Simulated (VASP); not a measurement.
# CuPd (Pm-3m) in VASP: single point with r2SCAN

Aim: the single point of CuPd with r2SCAN.

All numbers are computed with VASP 6.6.1; they aren't measurements. Logs are shortened: lines on timing, memory, paths and dates and some standing lists are left out, and cuts for length are marked.

**1. The cell of the first run**

Symmetry: Pm-3m, No. 221, cubic system. Conventional cell: a = 2.919 Å, b = 2.919 Å, c = 2.919 Å, α = 90.00°, β = 90.00°, γ = 90.00°. Within 3.3 Å of Cu (site symmetry m-3m) lie 8 Pd at 2.53 Å and 6 Cu at 2.92 Å. Pd (site symmetry m-3m) has 8 Cu at 2.53 Å and 6 Pd at 2.92 Å within 3.3 Å.

**2. Single point, r2SCAN (12.44 Å³/atom)**

Contents of POSCAR:

```
CuPd
1.0
    2.9190062253      0.0000000000      0.0000000000
    0.0000000000      2.9190062253      0.0000000000
    0.0000000000      0.0000000000      2.9190062253
Cu Pd
1 1
Direct
    0.0000000000      0.0000000000      0.0000000000
    0.5000000000      0.5000000000      0.5000000000
```

Contents of INCAR.step1:

```
  ALGO = Normal
  EDIFF = 1E-5
  ENCUT = 770
  GGA = PE
  GGA_COMPAT = False
  ISMEAR = 0
  LASPH = True
  LCHARG = False
  LREAL = False
  LWAVE = True
  NBANDS = 26
  NELM = 120
  PREC = Accurate
  SIGMA = 0.1
```

Contents of INCAR.step2:

```
  ALGO = Normal
  EDIFF = 1E-6
  ENCUT = 770
  GGA_COMPAT = False
  ISIF = 2
  ISMEAR = 0
  ISTART = 1
  LASPH = True
  LCHARG = True
  LELF = True
  LMIXTAU = True
  LREAL = False
  LVHAR = True
  LWAVE = False
  METAGGA = R2SCAN
  NBANDS = 26
  NELM = 120
  PREC = Accurate
  SIGMA = 0.1
```

Contents of KPOINTS:

```
k-points
0
Gamma
  14 14 14
```

Potentials or basis: VASP PAW PBE potentials, release 64 (Cu_sv_GW, Pd_sv_GW).

Command:

```sh
> cat potpaw_PBE.64/Cu_sv_GW/POTCAR potpaw_PBE.64/Pd_sv_GW/POTCAR > POTCAR
> cp INCAR.step1 INCAR
> mpirun -np 1 vasp_std > vasp.out
> cp INCAR.step2 INCAR
> mpirun -np 1 vasp_std > vasp.out
```

OUTCAR:

```text
EDIFF = 1E-6
   ENCUT = 770
   ISIF = 2
   ISMEAR = 0
   ISTART = 1
   LASPH = True
   LREAL = False
   METAGGA = R2SCAN
   NELM = 120
   PREC = Accurate

 ion  position               nearest neighbor table
   1  0.000  0.000  0.000-   2 2.53   2 2.53   2 2.53   2 2.53   2 2.53   2 2.53   2 2.53   2 2.53

   2  0.500  0.500  0.500-   1 2.53   1 2.53   1 2.53   1 2.53   1 2.53   1 2.53   1 2.53   1 2.53

  LATTYP: Found a simple cubic cell.
 ALAT       =     2.9190062253

  Lattice vectors:

 A1 = (   2.9190062253,   0.0000000000,   0.0000000000)
 A2 = (   0.0000000000,   2.9190062253,   0.0000000000)
 A3 = (   0.0000000000,   0.0000000000,   2.9190062253)

Analysis of symmetry for initial positions (statically):
=====================================================================
 Subroutine PRICEL returns:
 Original cell was already a primitive cell.

 Routine SETGRP: Setting up the symmetry group for a
 simple cubic supercell.

 Subroutine GETGRP returns: Found 48 space group operations
 (whereof 48 operations were pure point group operations)
 out of a pool of 48 trial point group operations.

The static configuration has the point symmetry O_h .

Analysis of symmetry for dynamics (positions and initial velocities):
=====================================================================
 Subroutine PRICEL returns:
 Original cell was already a primitive cell.

 Routine SETGRP: Setting up the symmetry group for a
 simple cubic supercell.

 Subroutine GETGRP returns: Found 48 space group operations
 (whereof 48 operations were pure point group operations)
 out of a pool of 48 trial point group operations.

The dynamic configuration has the point symmetry O_h .

 Subroutine INISYM returns: Found 48 space group operations
 (whereof 48 operations are pure point group operations),
 and found     1 'primitive' translations

----------------------------------------------------------------------------------------

                                     Primitive cell

  volume of cell :      24.8717

  direct lattice vectors                    reciprocal lattice vectors
     2.919006225  0.000000000  0.000000000     0.342582346  0.000000000  0.000000000
     0.000000000  2.919006225  0.000000000     0.000000000  0.342582346  0.000000000
     0.000000000  0.000000000  2.919006225     0.000000000  0.000000000  0.342582346

  length of vectors
     2.919006225  2.919006225  2.919006225     0.342582346  0.342582346  0.342582346

  position of ions in fractional coordinates (direct lattice)
     0.000000000  0.000000000  0.000000000
     0.500000000  0.500000000  0.500000000

  ion indices of the primitive-cell ions
   primitive index   ion index
                 1           1
                 2           2

----------------------------------------------------------------------------------------

 KPOINTS: k-points

Automatic generation of k-mesh.
 Grid dimensions read from file:
 generate k-points for:   14   14   14

 Generating k-lattice:

  Cartesian coordinates                     Fractional coordinates (reciprocal lattice)
     0.024470168  0.000000000  0.000000000     0.071428571  0.000000000  0.000000000
     0.000000000  0.024470168  0.000000000     0.000000000  0.071428571  0.000000000
     0.000000000  0.000000000  0.024470168     0.000000000  0.000000000  0.071428571

  Length of vectors
     0.024470168  0.024470168  0.024470168

  Shift w.r.t. Gamma in fractional coordinates (k-lattice)
     0.000000000  0.000000000  0.000000000

 Subroutine IBZKPT returns following result:
 ===========================================

 Found    120 irreducible k-points:

 Following reciprocal coordinates:
            Coordinates               Weight
  0.000000  0.000000  0.000000      1.000000
  0.071429  0.000000  0.000000      6.000000
  0.142857  0.000000  0.000000      6.000000
  0.214286  0.000000  0.000000      6.000000
  0.285714  0.000000  0.000000      6.000000
  0.357143  0.000000  0.000000      6.000000
[... 16 lines left out ...]
  0.285714  0.214286  0.000000     24.000000
  0.357143  0.214286  0.000000     24.000000
 [... further k-points ...]
   k-points           NKPTS =    120   k-points in BZ     NKDIM =    120   number of bands    NBANDS=     26
   number of dos      NEDOS =    301   number of ions     NIONS =      2
   total plane-waves  NPLWV =  21952
   dimension x,y,z NGX =    28 NGY =   28 NGZ =   28
   dimension x,y,z NGXF=    56 NGYF=   56 NGZF=   56
   ions per type =               1   1
   NGX,Y,Z   is equivalent  to a cutoff of  15.95, 15.95, 15.95 a.u.
   NGXF,Y,Z  is equivalent  to a cutoff of  31.89, 31.89, 31.89 a.u.
 SYSTEM =  unknown system
   PREC   = accura    normal or accurate (medium, high low for compatibility)
   ISTART =      1    job   : 0-new  1-cont  2-samecut
   ICHARG =      0    charge: 1-file 2-atom 10-const
   ISPIN  =      1    spin polarized calculation?
   LNONCOLLINEAR =      F non collinear calculations
   LSORBIT =      F    spin-orbit coupling
   LASPH  =      T    aspherical Exc in radial PAW
   ENCUT  =  770.0 eV  56.59 Ry    7.52 a.u.   6.60  6.60  6.60*2*pi/ulx,y,z
   NELM   =    120;   NELMIN=  2; NELMDL=  0     # of ELM steps
   EDIFF  = 0.1E-05   stopping-criterion for ELM
   LREAL  =      F    real-space projection
   EDIFFG = 0.1E-04   stopping-criterion for IOM
   NSW    =      0    number of steps for IOM
   IBRION =     -1    ionic relax: 0-MD 1-quasi-New 2-CG
   NFREE  =      0    steps in history (QN), initial steepest desc. (CG)
   ISIF   =      2    stress and relaxation
   ISYM   =      2    0-nonsym 1-usesym 2-fastsym
   POTIM  = 0.5000    time-step for ionic-motion
   TEBEG  =    0.0;   TEEND  =   0.0 temperature during run
   PSTRESS=    0.0 pullay stress
   NELECT =      37.0000    total number of electrons
   NUPDOWN=      -1.0000    fix difference up-down
   EMIN   =  10.00;   EMAX   =-10.00  energy-range for DOS
   EFERMI =   0.00;   METHOD = LEGACY
   ISMEAR =     0;   SIGMA  =   0.10  broadening in eV -4-tet -1-fermi 0-gaus
   EFERMI_NEDOS =   21; number of points for ismear=-14 and -15
   IALGO  =     38    algorithm
   IMIX   =      4    mixing-type and parameters
     AMIX     =   0.40;   BMIX     =  1.00
     AMIX_MAG =   1.60;   BMIX_MAG =  1.00
  volume/ion in A,a.u.               =      12.44        83.92
  Fermi-wavevector in a.u.,A,eV,Ry     =   1.868847  3.531609 47.519553  3.492589
  Thomas-Fermi vector in A             =   2.915015
   LORBIT       =      0    0 simple, 1 ext, 2 COOP (PROOUT), +10 PAW based schemes
   METAGGA = R2SCAN    functional components
   LHFCALC =     F    Hartree Fock is set to
   AEXX    =    0.0000 exact exchange contribution
   IVDW    =     0    specifies the selected vdW correction
   LEPSILON=     F    determine dielectric tensor
   LRPA    =     F    only Hartree local field effects (RPA)
 non-spin polarized calculation
 Gauss-broadening in eV      SIGMA  =   0.10
  energy-cutoff  :      770.00
  volume of cell :       24.87
 maximum number of plane-waves:      1231
 NGX is ok and might be reduce to    28
   NGX = 13   NGY = 13   NGZ = 13

 number of electron      36.9999992 magnetization

 Free energy of the ion-electron system (eV)
  ---------------------------------------------------
  ext. energy  EPLUGINS =         0.00000000
  ---------------------------------------------------
  free energy    TOTEN  =       -32.58011845 eV

  energy without entropy =      -32.57431200  energy(sigma->0) =      -32.57721522

 E-fermi :   8.3962     XC(G=0): -14.9042

 val. band max:        8.3837143589   @ k =   0.5000   0.4286   0.0000
 cond. band min:       8.4048567852   @ k =   0.3571   0.3571   0.0000
 fundamental gap:      0.0211424262
 Fermi energy:         8.3961630799

 k-point     1 :       0.0000    0.0000    0.0000
  band No.  band energies     occupation
      1    -107.2494      2.00000
      2     -77.8985      2.00000
      3     -63.0979      2.00000
      4     -63.0979      2.00000
      5     -63.0979      2.00000
      6     -42.7597      2.00000
[... 18 lines left out ...]
     25      27.5808      0.00000
     26      31.5707      0.00000

 k-point     2 :       0.0714    0.0000    0.0000
  band No.  band energies     occupation
      1    -107.2494      2.00000
      2     -77.8981      2.00000
      3     -63.0985      2.00000
      4     -63.0979      2.00000
      5     -63.0979      2.00000
      6     -42.7661      2.00000
[... 18 lines left out ...]
     25      28.0383      0.00000
     26      31.4737      0.00000

 k-point     3 :       0.1429    0.0000    0.0000
  band No.  band energies     occupation
      1    -107.2494      2.00000
      2     -77.8969      2.00000
      3     -63.1004      2.00000
      4     -63.0979      2.00000
      5     -63.0979      2.00000
      6     -42.7842      2.00000
[... 18 lines left out ...]
     25      29.6455      0.00000
     26      31.2023      0.00000

 k-point     4 :       0.2143    0.0000    0.0000
  band No.  band energies     occupation
      1    -107.2493      2.00000
      2     -77.8951      2.00000
      3     -63.1026      2.00000
      4     -63.0976      2.00000
      5     -63.0976      2.00000
      6     -42.8103      2.00000
[... 18 lines left out ...]
     25      30.9082      0.00000
     26      31.4637      0.00000
[... 496 lines left out ...]
      1    -107.2488      2.00000
      2     -77.8916      2.00000
      3     -63.1020      2.00000
      4     -63.1015      2.00000
      5     -63.0970      2.00000
      6     -42.8072      2.00000
[... 18 lines left out ...]
     25      29.5569      0.00000
     26      30.3400      0.00000

 k-point    23 :       0.2857    0.2143    0.0000
  band No.  band energies     occupation
      1    -107.2486      2.00000
      2     -77.8896      2.00000
      3     -63.1041      2.00000
      4     -63.1016      2.00000
      5     -63.0968      2.00000
      6     -42.8340      2.00000
[... 18 lines left out ...]
     25      29.2065      0.00000
     26      30.9054      0.00000

 k-point    24 :       0.3571    0.2143    0.0000
  band No.  band energies     occupation
      1    -107.2486      2.00000
      2     -77.8878      2.00000
      3     -63.1064      2.00000
      4     -63.1017      2.00000
      5     -63.0969      2.00000
      6     -42.8593      2.00000
[... 18 lines left out ...]
     25      28.7208      0.00000
     26      29.6774      0.00000

 [... further k-points ...]

------------------------ aborting loop because EDIFF is reached ----------------------------------------

  FORCE on cell =-STRESS in cart. coord.  units (eV):
  Direction    XX          YY          ZZ          XY          YZ          ZX
  --------------------------------------------------------------------------------------
  -------------------------------------------------------------------------------------
  Total        1.6749991      1.6749991      1.6749991     -0.0000000     -0.0000000      0.0000000
  in kB      107.8996655    107.8996655    107.8996655     -0.0000000     -0.0000000      0.0000000
  external PRESSURE =     107.8996655 kB  Pullay stress =       0.0000000 kB

 VOLUME and BASIS-vectors are now :
 -----------------------------------------------------------------------------
  energy-cutoff  :      770.00
  volume of cell :       24.87
      direct lattice vectors                 reciprocal lattice vectors
     2.919006225  0.000000000  0.000000000     0.342582346  0.000000000  0.000000000
     0.000000000  2.919006225  0.000000000     0.000000000  0.342582346  0.000000000
     0.000000000  0.000000000  2.919006225     0.000000000  0.000000000  0.342582346

 POSITION                                       TOTAL-FORCE (eV/Angst)
 -----------------------------------------------------------------------------------
      0.00000      0.00000      0.00000         0.000000      0.000000      0.000000
      1.45950      1.45950      1.45950         0.000000      0.000000      0.000000
 -----------------------------------------------------------------------------------
    total drift:                                0.000000      0.000000      0.000000

  FREE ENERGIE OF THE ION-ELECTRON SYSTEM (eV)
  ---------------------------------------------------
  free  energy   TOTEN  =       -32.5801184453 eV

  energy  without entropy=      -32.5743119972  energy(sigma->0) =      -32.57721522
```

It took 5.9 min on 1 thread of AMD EPYC 9R45 (Zen 5), shared host; peak memory 0.3 GiB.

What came out:

```
Free energy            : -32.5801 eV
Pressure               : 10.8 GPa
Band gap on the k mesh : zero (an odd number of electrons rules out a gap without spin polarisation)
```

Caveat: the cell stands under pressure; the PAW data sets were made with another functional, which shifts forces and pressure a little.
